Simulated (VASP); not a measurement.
# CaSn: the relaxed cell at several levels of theory, part 2 of 2

Aim: relax CaSn at several levels of theory and compare the cells. The starting structure is a computed structure from the Materials Project. The first relaxation on each setting starts from this cell expanded by 3 % in volume.

VASP 6.6.1.

Results so far: PBEsol 29.39 Å³ an atom; LDA 28.21 Å³ an atom.

### 4. Relaxation with PBE (continued)

Level of this step: PBE; plane waves and PAW (Sn_d, Ca_sv) (VASP).

OUTCAR, selected parts (step 4):

```text
  Total       -0.0133854     -0.0088639     -0.0124363      0.0000000      0.0000000      0.0000000
  in kB       -0.1742727     -0.1154045     -0.1619164      0.0000000      0.0000000      0.0000000
  external PRESSURE =      -0.1505312 kB  Pullay stress =       0.0000000 kB

 POSITION                                       TOTAL-FORCE (eV/Angst)
 -----------------------------------------------------------------------------------
      2.41236     -0.99162      1.09879         0.000000      0.002812      0.000000
      2.41236      0.99162      3.29636         0.000000     -0.002812     -0.000000
      2.41236     -4.25320      1.09879         0.000000      0.001079      0.000000
      2.41236      4.25320      3.29636         0.000000     -0.001079     -0.000000
 -----------------------------------------------------------------------------------
    total drift:                                0.000000      0.000000      0.000000

  FREE ENERGIE OF THE ION-ELECTRON SYSTEM (eV)
  ---------------------------------------------------
  free  energy   TOTEN  =       -14.1484403030 eV

  energy  without entropy=      -14.1492201016  energy(sigma->0) =      -14.14870024

[... 2 parts as in an earlier step ...]

[... 2 further parts left out ...]
[key lines of the parts left out:]
E-fermi :   5.0460
```

With PBE the relaxed cell holds 30.765 Å³ an atom, +1.08 % against the starting cell, with a = 4.825 Å, b = 11.606 Å and c = 4.395 Å. That is +4.69 % from PBEsol.

### 5. Relaxation with PBEsol + D3(BJ)

D3 with Becke-Johnson damping keeps a finite attraction at short range. This run starts from the cell of an earlier relaxation, which isn't shown; the restart sets up the plane waves anew.

INCAR

```
SYSTEM = CaSn
PREC = Accurate
ENCUT = 450
EDIFF = 1E-06
NELM = 100
ISMEAR = 1
SIGMA = 0.15
LREAL = .FALSE.
ALGO = Normal
GGA = PS
IVDW = 12
NBANDS = 30
LORBIT = 11
LWAVE = .FALSE.
LCHARG = .FALSE.
KPAR = 4
IBRION = 2
NSW = 50
ISIF = 3
EDIFFG = -0.004
```

POSCAR

```
CaSn
1.0
    2.3302910165     -5.6341740877      0.0000000000
    2.3302910165      5.6341740877      0.0000000000
    0.0000000000      0.0000000000      4.2662243081
Sn Ca
2 2
Direct
    0.5859742870      0.4140257130      0.2500000000
    0.4140257130      0.5859742870      0.7500000000
    0.8653712069      0.1346287931      0.2500000000
    0.1346287931      0.8653712069      0.7500000000
```

KPOINTS

```
Automatic mesh
0
Gamma
8 8 8
0 0 0
```

PAW data sets: Sn_d and Ca_sv (PBE family, release 64).

Started as:

```console
$ mpirun -np 4 vasp_std
```

The log of the run:

```text
[banner, memory and clock lines left out]
running    4 mpi-ranks, on    1 nodes
[...]
[... a notice as in an earlier step ...]

 LDA part: xc-table for (Slater+PW92), standard interpolation
 POSCAR, INCAR and KPOINTS ok, starting setup
[...]
entering main loop
       N       E                     dE             d eps       ncg     rms          rms(c)
DAV:   1     0.490421602312E+03    0.49042E+03   -0.22475E+04  6314   0.190E+03
DAV:   2     0.359480445499E+02   -0.45447E+03   -0.44413E+03  6300   0.525E+02
DAV:   3    -0.121310041575E+02   -0.48079E+02   -0.47044E+02  8708   0.168E+02
DAV:   4    -0.155869089278E+02   -0.34559E+01   -0.34274E+01 10114   0.376E+01
[...]
DAV:  11    -0.155153828863E+02    0.29362E-04   -0.11264E-04  9334   0.106E-01    0.788E-03
DAV:  12    -0.155153820499E+02    0.83639E-06   -0.18404E-05  8124   0.275E-02    0.419E-03
DAV:  13    -0.155153822857E+02   -0.23583E-06   -0.20179E-06  5834   0.151E-02
   1 F= -.16990419E+02 E0= -.16990715E+02  d E =-.169904E+02
[...]
N       E                     dE             d eps       ncg     rms          rms(c)
DAV:   1    -0.155167248194E+02   -0.13428E-02   -0.58595E-03  7392   0.888E-01    0.813E-02
DAV:   2    -0.155165534256E+02    0.17139E-03   -0.48517E-04  9500   0.248E-01    0.439E-02
DAV:   3    -0.155165003624E+02    0.53063E-04   -0.20383E-04 10108   0.144E-01    0.691E-03
DAV:   4    -0.155164996768E+02    0.68559E-06   -0.19836E-05  8784   0.258E-02    0.522E-03
DAV:   5    -0.155164985988E+02    0.10780E-05   -0.94491E-07  5392   0.803E-03    0.317E-03
DAV:   6    -0.155164972146E+02    0.13842E-05   -0.11404E-06  5342   0.882E-03    0.390E-04
DAV:   7    -0.155164971427E+02    0.71937E-07   -0.27877E-07  4494   0.541E-03
   2 F= -.16990421E+02 E0= -.16990717E+02  d E =-.224071E-05
 trial-energy change:   -0.000002  1 .order   -0.000004   -0.000015    0.000008
 step:   0.6542(harm=  0.6542)  dis= 0.00003  next Energy=   -16.990424 (dE=-0.497E-05)
 reached required accuracy - stopping structural energy minimisation
```

Run time: 2.7 min. Hardware: 4 MPI ranks of AMD EPYC 7R43, shared host; peak memory 1.5 GiB; 11 min of CPU time.

From OUTCAR (step 5):

```text
 Edisp (eV)   -1.47504

 Edisp (eV)   -1.47392

  Total      -0.00791    -0.01359    -0.01308     0.00000     0.00000     0.00000
  in kB      -0.11309    -0.19416    -0.18694     0.00000     0.00000     0.00000
  external pressure =       -0.16 kB  Pullay stress =        0.00 kB

 POSITION                                       TOTAL-FORCE (eV/Angst)
 -----------------------------------------------------------------------------------
      2.33093     -0.96893      1.06684         0.000000      0.001806      0.000000
      2.33093      0.96893      3.20051         0.000000     -0.001806      0.000000
      2.33093     -4.11791      1.06684         0.000000      0.000910      0.000000
      2.33093      4.11791      3.20051         0.000000     -0.000910      0.000000
 -----------------------------------------------------------------------------------
    total drift:                               -0.000000     -0.000000      0.000000

  FREE ENERGIE OF THE ION-ELECTRON SYSTEM (eV)
  ---------------------------------------------------
  free  energy   TOTEN  =       -16.9904214566 eV

  energy  without entropy=      -16.9913081230  energy(sigma->0) =      -16.99071701

[... 2 parts as in an earlier step ...]

[... 2 further parts left out ...]
[key lines of the parts left out:]
E-fermi :   5.5802
```

With PBEsol + D3(BJ) the relaxed cell holds 28.027 Å³ an atom, -7.92 % against the starting cell, with a = 4.662 Å, b = 11.271 Å and c = 4.267 Å. That is -4.63 % from PBEsol.

### 6. All runs side by side

```
          level  volume (Å³/atom)  against the starting cell (%)   a (Å)    b (Å)   c (Å)  pressure left (GPa)  core minutes
         PBEsol            29.387                          -3.45  4.7453  11.4497   4.327                -0.01          71.0
            LDA             28.21                          -7.32  4.6759  11.2807  4.2785                -0.02          50.3
            PBE            30.765                           1.08  4.8247  11.6064  4.3951                -0.02          31.7
PBEsol + D3(BJ)            28.027                          -7.92  4.6619  11.2705  4.2673                -0.02          71.7
```

Core minutes are wall time times ranks, summed over the relaxations behind a row (those for a bulk modulus apart), on shared hosts.

### 7. Outcome

```
volume, PBEsol          : 29.39 Å³/atom
volume, LDA             : 28.21 Å³/atom
volume, PBE             : 30.76 Å³/atom
volume, PBEsol + D3(BJ) : 28.03 Å³/atom
```

In words: Across 4 levels the volume of CaSn spans 9.8 %, from 28.03 Å³ an atom (PBEsol + D3(BJ)) to 30.76 Å³ (PBE). Adding D3(BJ) to PBEsol changes the volume by -4.6 %. All runs keep the symmetry of the start, so they can't find a distortion of lower symmetry. Further runs on this material are not shown.

[Lines on the potential files, build, host, timing and source positions are cut from VASP's logs without a mark.]

[Logs are printed without paths, hosts, clocks, repeated set-up lines and the standing remarks that a program may print on its own settings, such as how far it seeks lower states.]

[Hosts, paths, dates, database ids (printed as entryN), source tags and the programs' standing remarks are cut or masked in the printed files.]
